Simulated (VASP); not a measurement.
# Cu3Sn4O12 (Im-3) in VASP: electric field gradients with r2SCAN

Aim: the electric field gradients of Cu3Sn4O12 with r2SCAN.

Everything below comes from runs of VASP 6.6.1. Logs are shortened: lines on timing, memory, paths and dates and some standing lists are left out, and cuts for length are marked.

**1. The cell of the first run**

It takes space group Im-3 (No. 204, cubic). Conventional cell: a = 7.698 Å, b = 7.698 Å, c = 7.698 Å, α = 90.00°, β = 90.00°, γ = 90.00°. Cu (site symmetry mmm) has 4 O at 1.90 Å within 2.5 Å. Within 2.8 Å of Sn (site symmetry -3) lie 6 O at 2.09 Å. O (site symmetry m) has 1 Cu at 1.90 Å and 2 Sn at 2.09 Å within 2.5 Å.

**2. Electric field gradients, r2SCAN**

Input file POSCAR:

```
Cu3Sn4O12
1.0
   -3.8487850000      3.8487850000      3.8487850000
    3.8487850000     -3.8487850000      3.8487850000
    3.8487850000      3.8487850000     -3.8487850000
Cu Sn O
3 4 12
Direct
    0.5000000000      0.5000000000      0.0000000000
    0.5000000000      0.0000000000      0.5000000000
    0.0000000000      0.5000000000      0.5000000000
    0.0000000000      0.0000000000      0.5000000000
    0.0000000000      0.5000000000      0.0000000000
    0.5000000000      0.5000000000      0.5000000000
    0.5000000000      0.0000000000      0.0000000000
    0.3235240000      0.8276670000      0.1511910000
    0.6764760000      0.1723330000      0.8488090000
    0.6764760000      0.8276670000      0.5041430000
    0.8488090000      0.6764760000      0.1723330000
    0.8276670000      0.1511910000      0.3235240000
    0.1723330000      0.4958570000      0.3235240000
    0.4958570000      0.3235240000      0.1723330000
    0.1723330000      0.8488090000      0.6764760000
    0.3235240000      0.1723330000      0.4958570000
    0.1511910000      0.3235240000      0.8276670000
    0.8276670000      0.5041430000      0.6764760000
    0.5041430000      0.6764760000      0.8276670000
```

Input file INCAR.step1:

```
ALGO = Normal ; EDIFF = 1E-4
ENCUT = 520 ; GGA = PE
ISMEAR = -1 ; LASPH = T
LCHARG = F ; LREAL = Auto
LWAVE = T ; NBANDS = 96
NELM = 100 ; PREC = Accurate
SIGMA = 0.05
```

Input file INCAR.step2:

```
ALGO = Normal ; EDIFF = 1E-8
ENCUT = 520 ; ISIF = 2
ISMEAR = -1 ; ISTART = 1
LASPH = T ; LCHARG = F
LEFG = T ; LMIXTAU = T
LREAL = Auto ; LWAVE = F
METAGGA = R2SCAN ; NBANDS = 96
NELM = 100 ; PREC = Accurate
SIGMA = 0.05
```

Input file KPOINTS:

```
k-points
0
Gamma
  6 6 6
```

Potentials or basis: VASP PAW PBE potentials, release 64 (Cu, Sn_d, O).

Launch:

```bash
$ cat potpaw_PBE.64/Cu/POTCAR potpaw_PBE.64/Sn_d/POTCAR potpaw_PBE.64/O/POTCAR > POTCAR
$ cp INCAR.step1 INCAR
$ mpirun -np 1 vasp_std > vasp.out
$ cp INCAR.step2 INCAR
$ mpirun -np 1 vasp_std > vasp.out
```

OUTCAR:

```text
EDIFF = 1E-8
   ENCUT = 520
   ISIF = 2
   ISMEAR = -1
   ISTART = 1
   LASPH = T
   LREAL = Auto
   METAGGA = R2SCAN
   NELM = 100
   PREC = Accurate

 ion  position               nearest neighbor table
   1  0.500  0.500  0.000-  11 1.90  17 1.90  14 1.90  19 1.90
   2  0.500  0.000  0.500-   8 1.90   9 1.90  10 1.90  16 1.90
   3  0.000  0.500  0.500-  13 1.90  18 1.90  15 1.90  12 1.90
   4  0.000  0.000  0.500-  10 2.09  11 2.09  12 2.09  15 2.09  16 2.09  17 2.09
   5  0.000  0.500  0.000-   8 2.09   9 2.09  13 2.09  18 2.09  17 2.09  11 2.09
   6  0.500  0.500  0.500-  10 2.09  13 2.09  14 2.09  16 2.09  18 2.09  19 2.09
   7  0.500  0.000  0.000-   8 2.09   9 2.09  12 2.09  14 2.09  15 2.09  19 2.09
   8  0.324  0.828  0.151-   2 1.90   5 2.09   7 2.09
   9  0.676  0.172  0.849-   2 1.90   5 2.09   7 2.09
  10  0.676  0.828  0.504-   2 1.90   4 2.09   6 2.09
  11  0.849  0.676  0.172-   1 1.90   4 2.09   5 2.09
  12  0.828  0.151  0.324-   3 1.90   4 2.09   7 2.09
  13  0.172  0.496  0.324-   3 1.90   5 2.09   6 2.09
  14  0.496  0.324  0.172-   1 1.90   6 2.09   7 2.09
  15  0.172  0.849  0.676-   3 1.90   4 2.09   7 2.09
  16  0.324  0.172  0.496-   2 1.90   4 2.09   6 2.09
  17  0.151  0.324  0.828-   1 1.90   4 2.09   5 2.09
  18  0.828  0.504  0.676-   3 1.90   5 2.09   6 2.09
  19  0.504  0.676  0.828-   1 1.90   6 2.09   7 2.09

  LATTYP: Found a body centered cubic cell.
 ALAT       =     7.6975700000

  Lattice vectors:

 A1 = (  -3.8487850000,   3.8487850000,   3.8487850000)
 A2 = (   3.8487850000,  -3.8487850000,   3.8487850000)
 A3 = (   3.8487850000,   3.8487850000,  -3.8487850000)

Analysis of symmetry for initial positions (statically):
=====================================================================
 Subroutine PRICEL returns:
 Original cell was already a primitive cell.

 Routine SETGRP: Setting up the symmetry group for a
 body centered cubic supercell.

 Subroutine GETGRP returns: Found 24 space group operations
 (whereof 24 operations were pure point group operations)
 out of a pool of 48 trial point group operations.

The static configuration has the point symmetry T_h .

Analysis of symmetry for dynamics (positions and initial velocities):
=====================================================================
 Subroutine PRICEL returns:
[... 1906 lines left out ...]
  --------------------------------------------------------------------------------------
  -------------------------------------------------------------------------------------
  Total      -10.0439761    -10.0439761    -10.0439761     -0.0000000      0.0000000     -0.0000000
  in kB      -70.5643441    -70.5643441    -70.5643441     -0.0000000      0.0000000     -0.0000000
  external PRESSURE =     -70.5643441 kB  Pullay stress =       0.0000000 kB

 VOLUME and BASIS-vectors are now :
 -----------------------------------------------------------------------------
  energy-cutoff  :      520.00
  volume of cell :      228.05
      direct lattice vectors                 reciprocal lattice vectors
    -3.848785000  3.848785000  3.848785000     0.000000000  0.129911128  0.129911128
     3.848785000 -3.848785000  3.848785000     0.129911128  0.000000000  0.129911128
     3.848785000  3.848785000 -3.848785000     0.129911128  0.129911128  0.000000000

 POSITION                                       TOTAL-FORCE (eV/Angst)
 -----------------------------------------------------------------------------------
      0.00000      0.00000      3.84878         0.000000     -0.000000     -0.000000
      0.00000      3.84878      0.00000         0.000000     -0.000000     -0.000000
      3.84878      0.00000      0.00000         0.000000     -0.000000     -0.000000
      1.92439      1.92439     -1.92439         0.000000     -0.000000     -0.000000
      1.92439     -1.92439      1.92439         0.000000     -0.000000     -0.000000
      1.92439      1.92439      1.92439         0.000000     -0.000000     -0.000000
[... 11 lines left out ...]
      1.35844      3.84878      2.52224        -0.020978     -0.000000     -0.046338
      3.84878      2.52224      1.35844         0.000000     -0.046338     -0.020978
 -----------------------------------------------------------------------------------
    total drift:                               -0.000000     -0.000000      0.000000

  FREE ENERGIE OF THE ION-ELECTRON SYSTEM (eV)
  ---------------------------------------------------
  free  energy   TOTEN  =      -228.7133607876 eV

  energy  without entropy=     -228.6024620740  energy(sigma->0) =     -228.65791143

 Electric field gradients (V/A^2)
---------------------------------------------------------------------
 ion       V_xx      V_yy      V_zz      V_xy      V_xz      V_yz
---------------------------------------------------------------------
   1    -153.802    79.008    74.794    -0.004    -0.004    -0.004
   2      79.008    74.794  -153.802    -0.004    -0.004    -0.004
   3      74.794  -153.802    79.008    -0.004    -0.004    -0.004
   4       0.000     0.000    -0.000    13.068   -13.074   -13.074
   5       0.000    -0.000     0.000   -13.074    13.068   -13.074
   6      -0.000    -0.000     0.000    13.066    13.066    13.066
[... 11 lines left out ...]
  18     -28.916    58.653   -29.737    -0.001  -102.753    -0.001
  19      58.653   -29.737   -28.916    -0.001    -0.001  -102.753
---------------------------------------------------------------------

 Electric field gradients after diagonalization (V/A^2)
 (convention: |V_zz| > |V_xx| > |V_yy|)
----------------------------------------------------------------------
 ion       V_xx      V_yy      V_zz     asymmetry (V_yy - V_xx)/ V_zz
----------------------------------------------------------------------
   1      79.008    74.794  -153.802       0.027
   2      79.008    74.794  -153.802       0.027
   3      79.008    74.794  -153.802       0.027
   4     -13.076   -13.068    26.144       0.000
   5     -13.076   -13.068    26.144       0.000
   6     -13.066   -13.066    26.132       0.000
[... 11 lines left out ...]
  18      73.428    58.653  -132.081       0.112
  19      73.428    58.653  -132.081       0.112
----------------------------------------------------------------------

           NMR quadrupolar parameters

 Cq : quadrupolar parameter    Cq=e*Q*V_zz/h
 eta: asymmetry parameters     (V_yy - V_xx)/ V_zz
 Q  : nuclear electric quadrupole moment in mb (millibarn)
----------------------------------------------------------------------
 ion       Cq(MHz)       eta       Q (mb)
----------------------------------------------------------------------
   1      -0.372       0.027       1.000
   2      -0.372       0.027       1.000
   3      -0.372       0.027       1.000
   4       0.063       0.000       1.000
   5       0.063       0.000       1.000
   6       0.063       0.000       1.000
[... 11 lines left out ...]
  18      -0.319       0.112       1.000
  19      -0.319       0.112       1.000
----------------------------------------------------------------------
```

It took 27 min on 1 thread of Intel Xeon 6975P-C (Granite Rapids), shared host; peak memory 0.52 GiB.

Results:

```
Free energy   : -228.7134 eV
Pressure      : -7.1 GPa
Largest force : 0.051 eV/Å
```

Forces on the atoms (eV/Å):
```
Cu   0.000  0.000  0.000
Cu   0.000  0.000  0.000
Cu   0.000  0.000  0.000
Sn   0.000  0.000  0.000
Sn   0.000  0.000  0.000
Sn   0.000  0.000  0.000
Sn   0.000  0.000  0.000
O   -0.046  0.021  0.000
O    0.046 -0.021  0.000
O   -0.046 -0.021  0.000
O    0.000  0.046 -0.021
O    0.021  0.000 -0.046
O    0.021  0.000  0.046
O    0.000  0.046  0.021
O   -0.021  0.000  0.046
O    0.046  0.021  0.000
O    0.000 -0.046  0.021
O   -0.021  0.000 -0.046
O    0.000 -0.046 -0.021
```

Levels at points of the mesh, in eV from the Fermi level:
```
           k point  band 76  band 77  band 78  band 79  band 80  band 81  band 82  band 83  band 84  band 85
(0.00, 0.00, 0.00)    -1.47    -1.47    -1.47    -1.26    -1.26     0.29     0.29     0.29     1.02     5.47
(0.50, 0.00, 0.00)    -1.63    -1.58    -1.50    -1.46    -1.44    -0.02     0.11     0.15     3.34     3.36
(0.50, 0.50, 0.50)    -1.68    -1.68    -1.46    -1.46    -1.46     0.07     0.07     0.07     3.59     3.59
```

Electric field gradients, principal values (V/Å²):
| atom | least | middle | greatest (by size) |
| --- | --- | --- | --- |
| 1 Cu | 74.794 | 79.008 | -153.802 |
| 2 Cu | 74.794 | 79.008 | -153.802 |
| 3 Cu | 74.794 | 79.008 | -153.802 |
| 4 Sn | -13.068 | -13.076 | 26.144 |
| 5 Sn | -13.068 | -13.076 | 26.144 |
| 6 Sn | -13.066 | -13.066 | 26.132 |
| 7 Sn | -13.068 | -13.076 | 26.144 |
| 8 O | 58.654 | 73.425 | -132.079 |
| 9 O | 58.654 | 73.425 | -132.079 |
| 10 O | 58.653 | 73.428 | -132.081 |
| 11 O | 58.654 | 73.425 | -132.079 |
| 12 O | 58.654 | 73.425 | -132.079 |
| 13 O | 58.653 | 73.428 | -132.081 |
| 14 O | 58.653 | 73.428 | -132.081 |
| 15 O | 58.654 | 73.425 | -132.079 |
| 16 O | 58.653 | 73.428 | -132.081 |
| 17 O | 58.654 | 73.425 | -132.079 |
| 18 O | 58.653 | 73.428 | -132.081 |
| 19 O | 58.653 | 73.428 | -132.081 |

Caveat: without QUAD_EFG the Cq values of the log hold for a quadrupole moment of 1 mb, not for the nuclei; the PAW data sets were made with another functional, which shifts forces and pressure a little; spin-orbit coupling is left out, which moves the levels of the heavy elements; an odd number of electrons without spin polarisation forces a metal; a magnetic or distorted state may lie lower; semilocal functionals often make such compounds metallic where correlation or magnetic order opens a gap, which also shifts bond lengths. With open d or f shells a metallic result of r2SCAN can be an artefact of self-interaction; +U or a hybrid may open a gap.
